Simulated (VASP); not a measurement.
# CoSi: structure and properties in VASP, part 2 of 8

How well does PBE + D3(BJ) + U reproduce what experiment finds for CoSi? The cell is relaxed first, and properties follow on it. The start is a cell from a database of measured crystal structures.

VASP 6.6.1; PBE with D3(BJ), DFT+U (Co d 5 eV), spin-polarised from a ferromagnetic start; plane waves and PAW (Co, Si).

So far: Set-up; Full relaxation (PBE + D3(BJ) + U).

The database entry behind the starting cell differs from later determinations by our own check (0.1 to 0.3 % short, probably kX units), so it need not match the best structure at ambient conditions.

### Step 2. Full relaxation (PBE + D3(BJ) + U) (continued)

OUTCAR, selected parts (step 2):

```text
ion  position               nearest neighbor table
   1  0.140  0.140  0.140-   5 2.28   6 2.33   7 2.33   8 2.33   7 2.47   8 2.47   6 2.47   2 2.72
                             4 2.72   2 2.72   4 2.72   3 2.72   3 2.72
   2  0.360  0.860  0.640-   6 2.28   5 2.33   7 2.33   8 2.33   7 2.47   8 2.47   5 2.47   1 2.72
                             3 2.72   1 2.72   3 2.72   4 2.72   4 2.72
   3  0.640  0.360  0.860-   7 2.28   6 2.33   5 2.33   8 2.33   8 2.47   6 2.47   5 2.47   4 2.72
                             2 2.72   2 2.72   4 2.72   1 2.72   1 2.72
   4  0.860  0.640  0.360-   8 2.28   6 2.33   7 2.33   5 2.33   6 2.47   5 2.47   7 2.47   3 2.72
                             1 2.72   1 2.72   3 2.72   2 2.72   2 2.72
   5  0.843  0.843  0.843-   1 2.28   2 2.33   3 2.33   4 2.33   3 2.47   4 2.47   2 2.47   6 2.75
                             7 2.75   8 2.75   6 2.75   8 2.75   7 2.75
   6  0.657  0.157  0.343-   2 2.28   1 2.33   3 2.33   4 2.33   3 2.47   4 2.47   1 2.47   8 2.75
                             5 2.75   5 2.75   7 2.75   7 2.75   8 2.75
   7  0.343  0.657  0.157-   3 2.28   2 2.33   1 2.33   4 2.33   4 2.47   2 2.47   1 2.47   8 2.75
                             5 2.75   8 2.75   6 2.75   6 2.75   5 2.75
   8  0.157  0.343  0.657-   4 2.28   2 2.33   3 2.33   1 2.33   2 2.47   1 2.47   3 2.47   7 2.75
                             5 2.75   7 2.75   5 2.75   6 2.75   6 2.75

  LATTYP: Found a simple cubic cell.
 ALAT       =     4.4380000000

 Subroutine GETGRP returns: Found 12 space group operations
 (whereof  3 operations were pure point group operations)

The static configuration has the point symmetry C_3 .
 The point group associated with its full space group is T   .

 Found     11 irreducible k-points:

   k-points           NKPTS =     11   k-points in BZ     NKDIM =     11   number of bands    NBANDS=     43

   dimension x,y,z NGX =    30 NGY =   30 NGZ =   30
   dimension x,y,z NGXF=    60 NGYF=   60 NGZF=   60

   ENCUT  =  400.0 eV  29.40 Ry    5.42 a.u.   7.24  7.24  7.24*2*pi/ulx,y,z

   NELECT =      52.0000    total number of electrons

 k-points in reciprocal lattice and weights: Automatic mesh
   0.00000000  0.00000000  0.00000000       0.008
   0.20000000  0.00000000  0.00000000       0.048
   0.40000000  0.00000000  0.00000000       0.048
   0.20000000  0.20000000  0.00000000       0.096
   0.40000000  0.20000000  0.00000000       0.096
  -0.20000000  0.40000000  0.00000000       0.096
   0.40000000  0.40000000  0.00000000       0.096
   0.20000000  0.20000000  0.20000000       0.064
   0.40000000  0.20000000  0.20000000       0.192
   0.40000000  0.40000000  0.20000000       0.192
   0.40000000  0.40000000  0.40000000       0.064

 Edisp (eV)   -4.02532

atom =   1  type =  1  l = 2

 onsite density matrix

spin component  1

  0.8966 -0.0169 -0.0122 -0.0169  0.0004
 -0.0169  0.8966  0.0057 -0.0169 -0.0108
 -0.0122  0.0057  0.8752  0.0065  0.0000
 -0.0169 -0.0169  0.0065  0.8966  0.0103
  0.0004 -0.0108  0.0000  0.0103  0.8752

spin component  2

  0.6231  0.1110  0.1523  0.1110 -0.0368
  0.1110  0.6231 -0.0443  0.1110  0.1503
  0.1523 -0.0443  0.7126 -0.1081  0.0000
  0.1110  0.1110 -0.1081  0.6231 -0.1135
 -0.0368  0.1503  0.0000 -0.1135  0.7126

 occupancies and eigenvectors

  o =  0.3958  v =  0.0000  0.0000  0.0000  0.0000  0.0000  0.4252  0.2671 -0.4033 -0.6923 -0.3254      0.0000  0.0000  0.0000  0.0000  0.0000  0.0000  0.0000  0.0000  0.0000  0.0000
  o =  0.3958  v =  0.0000  0.0000  0.0000  0.0000  0.0000 -0.5539  0.6452  0.3254 -0.0913 -0.4033      0.0000  0.0000  0.0000  0.0000  0.0000  0.0000  0.0000  0.0000  0.0000  0.0000
  o =  0.8289  v =  0.0000  0.0000  0.0000  0.0000  0.0000 -0.4224  0.1895 -0.8417  0.2329  0.1515      0.0000  0.0000  0.0000  0.0000  0.0000  0.0000  0.0000  0.0000  0.0000  0.0000
  o =  0.8289  v =  0.0000  0.0000  0.0000  0.0000  0.0000  0.0251 -0.3783 -0.1515  0.3532 -0.8417      0.0000  0.0000  0.0000  0.0000  0.0000  0.0000  0.0000  0.0000  0.0000  0.0000
  o =  0.8451  v =  0.0000  0.0000  0.0000  0.0000  0.0000 -0.5774 -0.5774 -0.0000 -0.5774  0.0000      0.0000  0.0000  0.0000  0.0000  0.0000  0.0000  0.0000  0.0000  0.0000  0.0000
  o =  0.8628  v =  0.5774  0.5774 -0.0000  0.5774 -0.0000  0.0000  0.0000  0.0000  0.0000  0.0000      0.0000  0.0000  0.0000  0.0000  0.0000  0.0000  0.0000  0.0000  0.0000  0.0000
  o =  0.8701  v =  0.2650 -0.1404  0.9435 -0.1246 -0.0664  0.0000  0.0000  0.0000  0.0000  0.0000      0.0000  0.0000  0.0000  0.0000  0.0000  0.0000  0.0000  0.0000  0.0000  0.0000
  o =  0.8701  v =  0.0091  0.2249  0.0664 -0.2340  0.9435  0.0000  0.0000  0.0000  0.0000  0.0000      0.0000  0.0000  0.0000  0.0000  0.0000  0.0000  0.0000  0.0000  0.0000  0.0000
  o =  0.9186  v = -0.7600  0.2615  0.3215  0.4985  0.0460  0.0000  0.0000  0.0000  0.0000  0.0000      0.0000  0.0000  0.0000  0.0000  0.0000  0.0000  0.0000  0.0000  0.0000  0.0000
  o =  0.9186  v = -0.1369  0.7266  0.0460 -0.5898 -0.3215  0.0000  0.0000  0.0000  0.0000  0.0000      0.0000  0.0000  0.0000  0.0000  0.0000  0.0000  0.0000  0.0000  0.0000  0.0000

atom =   2  type =  1  l = 2

 onsite density matrix

spin component  1

  0.8966  0.0169 -0.0122  0.0169  0.0004
  0.0169  0.8966 -0.0057 -0.0169  0.0108
 -0.0122 -0.0057  0.8752 -0.0065 -0.0000
  0.0169 -0.0169 -0.0065  0.8966 -0.0103
  0.0004  0.0108 -0.0000 -0.0103  0.8752

spin component  2

  0.6231 -0.1110  0.1523 -0.1110 -0.0368
 -0.1110  0.6231  0.0443  0.1110 -0.1503
  0.1523  0.0443  0.7126  0.1081  0.0000
 -0.1110  0.1110  0.1081  0.6231  0.1135
 -0.0368 -0.1503  0.0000  0.1135  0.7126

 occupancies and eigenvectors

  o =  0.3958  v =  0.0000  0.0000  0.0000  0.0000  0.0000 -0.6874 -0.2370  0.5173 -0.4504 -0.0310      0.0000  0.0000  0.0000  0.0000  0.0000  0.0000  0.0000  0.0000  0.0000  0.0000
  o =  0.3958  v =  0.0000  0.0000  0.0000  0.0000  0.0000  0.1232  0.6569  0.0310 -0.5337  0.5173      0.0000  0.0000  0.0000  0.0000  0.0000  0.0000  0.0000  0.0000  0.0000  0.0000
  o =  0.8289  v =  0.0000  0.0000  0.0000  0.0000  0.0000  0.4019  0.0864  0.8525  0.3155  0.0690      0.0000  0.0000  0.0000  0.0000  0.0000  0.0000  0.0000  0.0000  0.0000  0.0000
  o =  0.8289  v =  0.0000  0.0000  0.0000  0.0000  0.0000  0.1323  0.4142  0.0690 -0.2819 -0.8525      0.0000  0.0000  0.0000  0.0000  0.0000  0.0000  0.0000  0.0000  0.0000  0.0000
  o =  0.8451  v =  0.0000  0.0000  0.0000  0.0000  0.0000  0.5774 -0.5774 -0.0000 -0.5774 -0.0000      0.0000  0.0000  0.0000  0.0000  0.0000  0.0000  0.0000  0.0000  0.0000  0.0000
[...]
0.0169  0.0169  0.0065  0.8966  0.0103
 -0.0004  0.0108  0.0000  0.0103  0.8752

spin component  2

  0.6231  0.1110 -0.1523 -0.1110  0.0368
  0.1110  0.6231  0.0443 -0.1110 -0.1503
 -0.1523  0.0443  0.7126 -0.1081  0.0000
 -0.1110 -0.1110 -0.1081  0.6231 -0.1135
  0.0368 -0.1503  0.0000 -0.1135  0.7126

 occupancies and eigenvectors

  o =  0.3958  v =  0.0000  0.0000  0.0000  0.0000  0.0000  0.5269  0.1334  0.4600  0.6603  0.2386      0.0000  0.0000  0.0000  0.0000  0.0000  0.0000  0.0000  0.0000  0.0000  0.0000
  o =  0.3958  v =  0.0000  0.0000  0.0000  0.0000  0.0000 -0.4583  0.6855 -0.2386  0.2272  0.4600      0.0000  0.0000  0.0000  0.0000  0.0000  0.0000  0.0000  0.0000  0.0000  0.0000
  o =  0.8289  v =  0.0000  0.0000  0.0000  0.0000  0.0000  0.4050 -0.0965 -0.8539  0.3085 -0.0481      0.0000  0.0000  0.0000  0.0000  0.0000  0.0000  0.0000  0.0000  0.0000  0.0000
  o =  0.8289  v =  0.0000  0.0000  0.0000  0.0000  0.0000 -0.1224  0.4120  0.0481  0.2895 -0.8539      0.0000  0.0000  0.0000  0.0000  0.0000  0.0000  0.0000  0.0000  0.0000  0.0000
  o =  0.8451  v =  0.0000  0.0000  0.0000  0.0000  0.0000  0.5774  0.5774  0.0000 -0.5774 -0.0000      0.0000  0.0000  0.0000  0.0000  0.0000  0.0000  0.0000  0.0000  0.0000  0.0000
  o =  0.8628  v =  0.5774  0.5774  0.0000 -0.5774 -0.0000  0.0000  0.0000  0.0000  0.0000  0.0000      0.0000  0.0000  0.0000  0.0000  0.0000  0.0000  0.0000  0.0000  0.0000  0.0000
  o =  0.8701  v = -0.2641  0.1528  0.9383 -0.1113 -0.1192  0.0000  0.0000  0.0000  0.0000  0.0000      0.0000  0.0000  0.0000  0.0000  0.0000  0.0000  0.0000  0.0000  0.0000  0.0000
  o =  0.8701  v = -0.0239 -0.2167  0.1192 -0.2407  0.9383  0.0000  0.0000  0.0000  0.0000  0.0000      0.0000  0.0000  0.0000  0.0000  0.0000  0.0000  0.0000  0.0000  0.0000  0.0000
  o =  0.9186  v = -0.7123  0.6145 -0.2948 -0.0978  0.1361  0.0000  0.0000  0.0000  0.0000  0.0000      0.0000  0.0000  0.0000  0.0000  0.0000  0.0000  0.0000  0.0000  0.0000  0.0000
  o =  0.9186  v = -0.2983 -0.4677 -0.1361 -0.7660 -0.2948  0.0000  0.0000  0.0000  0.0000  0.0000      0.0000  0.0000  0.0000  0.0000  0.0000  0.0000  0.0000  0.0000  0.0000  0.0000

 average (electrostatic) potential at core
       1 -75.6138       2 -75.6138       3 -75.6138       4 -75.6138       5 -77.3732
       6 -77.3732       7 -77.3732       8 -77.3732

 E-fermi :  13.0426

 spin component 1
 k-point     1 :       0.0000    0.0000    0.0000
  band No.  band energies     occupation
    ...
     23       9.9420      1.00000
     24       9.9420      1.00000
     25      10.6122      1.00000
     26      10.6122      1.00000
     27      10.6122      1.00000
     28      14.2080      0.00000
     29      14.2080      0.00000
     30      14.2080      0.00000
     31      14.4845      0.00000
     32      14.4845      0.00000
    ...

 k-point     2 :       0.2000    0.0000    0.0000
  band No.  band energies     occupation
    ...
     23       9.8438      1.00000
     24       9.9578      1.00000
     25      10.4703      1.00000
     26      10.5919      1.00000
     27      11.7776      1.00000
     28      13.1308      0.00630
     29      13.1469      0.00159
     30      13.5501      0.00000
     31      14.0188      0.00000
     32      15.2832      0.00000
    ...

 k-point     3 :       0.4000    0.0000    0.0000
  band No.  band energies     occupation
    ...
     26      10.6130      1.00000
     27      11.9983      1.00000
     28      12.2075      1.00000
     29      12.6867      1.00000
     30      12.8048      1.00000
     31      15.3560      0.00000
     32      16.0792      0.00000
     33      16.3335      0.00000
     34      16.6088      0.00000
     35      17.0100      0.00000
    ...

 k-point     4 :       0.2000    0.2000    0.0000
  band No.  band energies     occupation
    ...
     24       9.8672      1.00000
     25      10.4036      1.00000
     26      10.7739      1.00000
     27      11.7619      1.00000
     28      13.0368      0.56464
     29      13.1242      0.01046
     30      13.6829      0.00000
     31      14.0894      0.00000
     32      14.4489      0.00000
     33      16.0711      0.00000
    ...

 k-point     5 :       0.4000    0.2000    0.0000
  band No.  band energies     occupation
    ...
     24       9.9144      1.00000
     25       9.9951      1.00000
     26      10.2924      1.00000
     27      12.1957      1.00000
     28      12.6906      1.00000
     29      13.1355      0.00429
     30      13.6927      0.00000
     31      14.3685      0.00000
     32      15.1760      0.00000
     33      15.4393      0.00000
    ...

 k-point     6 :      -0.2000    0.4000    0.0000
  band No.  band energies     occupation
    ...
     24       9.8752      1.00000
     25      10.1550      1.00000
     26      10.5286      1.00000
     27      11.8294      1.00000
     28      12.3186      1.00000
     29      13.3536      0.00000
     30      13.8660      0.00000
     31      14.5683      0.00000
     32      15.1646      0.00000
     33      15.4478      0.00000
    ...

 Edisp (eV)   -4.02710

  Total       0.03903     0.03903     0.03903     0.00000     0.00000    -0.00000
  in kB       0.73481     0.73481     0.73481     0.00000     0.00000    -0.00000
  external pressure =        0.73 kB  Pullay stress =        0.00 kB

  energy-cutoff  :      400.00
  volume of cell :       85.09
      direct lattice vectors                 reciprocal lattice vectors
     4.398423759  0.000000000  0.000000000     0.227354174 -0.000000000  0.000000000
     0.000000000  4.398423759 -0.000000000    -0.000000000  0.227354174 -0.000000000
    -0.000000000  0.000000000  4.398423759    -0.000000000  0.000000000  0.227354174

 POSITION                                       TOTAL-FORCE (eV/Angst)
 -----------------------------------------------------------------------------------
      0.61604      0.61604      0.61604         0.004462      0.004462      0.004462
      1.58317      3.78238      2.81525        -0.004462     -0.004462      0.004462
      2.81525      1.58317      3.78238         0.004462     -0.004462     -0.004462
      3.78238      2.81525      1.58317        -0.004462      0.004462     -0.004462
      3.71269      3.71269      3.71269        -0.001017     -0.001017     -0.001017
      2.88494      0.68573      1.51348         0.001017      0.001017     -0.001017
      1.51348      2.88494      0.68573        -0.001017      0.001017      0.001017
      0.68573      1.51348      2.88494         0.001017     -0.001017      0.001017
 -----------------------------------------------------------------------------------
    total drift:                                0.000001      0.000001      0.000000

  FREE ENERGIE OF THE ION-ELECTRON SYSTEM (eV)
  ---------------------------------------------------
  free  energy   TOTEN  =       -41.8811320085 eV

  energy  without entropy=      -41.8796199798  energy(sigma->0) =      -41.88037599

 reached required accuracy - stopping structural energy minimisation

 total charge
# of ion       s       p       d       tot
------------------------------------------
    1        0.444   0.649   7.694   8.786
    2        0.444   0.649   7.694   8.786
    3        0.444   0.649   7.694   8.786
    4        0.444   0.649   7.694   8.786
    5        0.737   0.893   0.000   1.629
    6        0.737   0.893   0.000   1.629
    7        0.737   0.893   0.000   1.629
    8        0.737   0.893   0.000   1.629
--------------------------------------------------
tot          4.723   6.165  30.774  41.663

 magnetization (x)
# of ion       s       p       d       tot
------------------------------------------
    1       -0.001  -0.018   1.147   1.128
    2       -0.001  -0.018   1.147   1.128
    3       -0.001  -0.018   1.147   1.128
    4       -0.001  -0.018   1.147   1.128
    5        0.001  -0.027   0.000  -0.026
    6        0.001  -0.027   0.000  -0.026
    7        0.001  -0.027   0.000  -0.026
    8        0.001  -0.027   0.000  -0.026
--------------------------------------------------
tot         -0.000  -0.177   4.587   4.409

[... 6 further parts left out ...]
```

The magnetic state follows from one typed start and may not be the lowest. The k-mesh is coarse for a metal. A U on the itinerant d states of such a compound is hard to justify; it moves the bands at the Fermi level and favours large moments. Dispersion corrections of this kind ignore metallic screening and tend to overbind metals. The run keeps the 12 symmetry operations of its start, so it cannot find a distortion of lower symmetry.

The steps of the relaxation:

| step | energy less that of the first step (eV) | largest force (eV/Å) | pressure (GPa) | volume (Å³) |
| --- | --- | --- | --- | --- |
| 1 | 0.0000 | 0.1034 | -4.97 | 87.41 |
| 2 | -0.0084 | 0.0801 | 4.98 | 83.19 |
| 3 | -0.0374 | 0.0780 | 0.05 | 85.12 |
| 4 | -0.0382 | 0.0285 | 0.02 | 85.13 |
| 5 | -0.0383 | 0.0155 | -0.04 | 85.13 |
| 6 | -0.0384 | 0.0077 | 0.07 | 85.09 |

| conventional cell, symmetrised | before | after | change |
| --- | --- | --- | --- |
| a (Å) | 4.438 | 4.398 | -0.9 % |
| b (Å) | 4.438 | 4.398 | -0.9 % |
| c (Å) | 4.438 | 4.398 | -0.9 % |
| volume (Å³/atom) | 10.93 | 10.64 | -2.7 % |

Final coordinates:

```cif
data_structure
_symmetry_space_group_name_H-M 'P 1'
_symmetry_Int_Tables_number 1
_cell_length_a 4.3984
_cell_length_b 4.3984
_cell_length_c 4.3984
_cell_angle_alpha 90.000
_cell_angle_beta 90.000
_cell_angle_gamma 90.000
_cell_volume 85.09
loop_
_atom_site_label
_atom_site_type_symbol
_atom_site_fract_x
_atom_site_fract_y
_atom_site_fract_z
_atom_site_occupancy
Co1 Co 0.14006 0.14006 0.14006 1
Co2 Co 0.35994 0.85994 0.64006 1
Co3 Co 0.64006 0.35994 0.85994 1
Co4 Co 0.85994 0.64006 0.35994 1
Si5 Si 0.84410 0.84410 0.84410 1
Si6 Si 0.65590 0.15590 0.34410 1
Si7 Si 0.34410 0.65590 0.15590 1
Si8 Si 0.15590 0.34410 0.65590 1
```

This step gave:

```yaml
electrons: 52
bands: 43
irreducible_k_points: 11
symmetry_operations: 12
free_energy_toten: -41.88 eV
energy_at_zero_smearing: -41.88 eV
fermi_energy: 13.04 eV
pressure: 0.07348 GPa
moment_of_the_cell_from_the_last_line_of_the_log: 4 μB
metallic_judged_on_the_points_sampled: yes
scf_cycles_over_all_ionic_steps: 62
```

Spin moment in the PAW sphere by atom:

| atom | spin moment in the PAW sphere (μB) |
| --- | --- |
| Co1 | 1.13 |
| Co2 | 1.13 |
| Co3 | 1.13 |
| Co4 | 1.13 |
| Si5 | -0.03 |
| Si6 | -0.03 |
| Si7 | -0.03 |
| Si8 | -0.03 |

It ends with a largest force of 0.008 eV/Å and a pressure of 0.07 GPa. The volume lies -2.7 % from that of the database's start, part of which can be the thermal and zero-point expansion of its experiment.

Measured cost of this study's runs, whether or not they are used above (VASP, PBE+U+D3(BJ), spin-polarised, CoSi, 8 atoms, cutoff 400 eV), all on 4 MPI ranks of Intel Xeon Platinum 8259CL at 2.50GHz (Skylake/Cascade Lake), shared host:

| run | k-mesh | runs | wall time |
| --- | --- | --- | --- |
| cell relaxation | 5×5×5 | 2 | 30 to 93 s each |
| SCF | 5×5×5 | 1 | 27 s |
| SCF and bands | 5×5×5 | 1 | 99 s |
| SCF and DOS | 7×7×7 | 1 | 65 s |
| SCF and field gradients | 5×5×5 | 1 | 38 s |

(Continued in part 3 of 8.)

[Lines on the potential files, build, host, timing and source positions are cut from VASP's logs without a mark.]

[Logs are printed without paths, hosts, clocks, repeated set-up lines and the standing remarks that a program may print on its own settings, such as how far it seeks lower states.]

[Hosts, paths, dates, database ids (printed as entryN), source tags and the programs' standing remarks are cut or masked in the printed files.]

[A measured line is paired with the nearest computed mode of its activity, which favours agreement.]

[In band tables of VASP the shares of atoms and orbitals are scaled to a sum of 1 inside the atoms' spheres.]
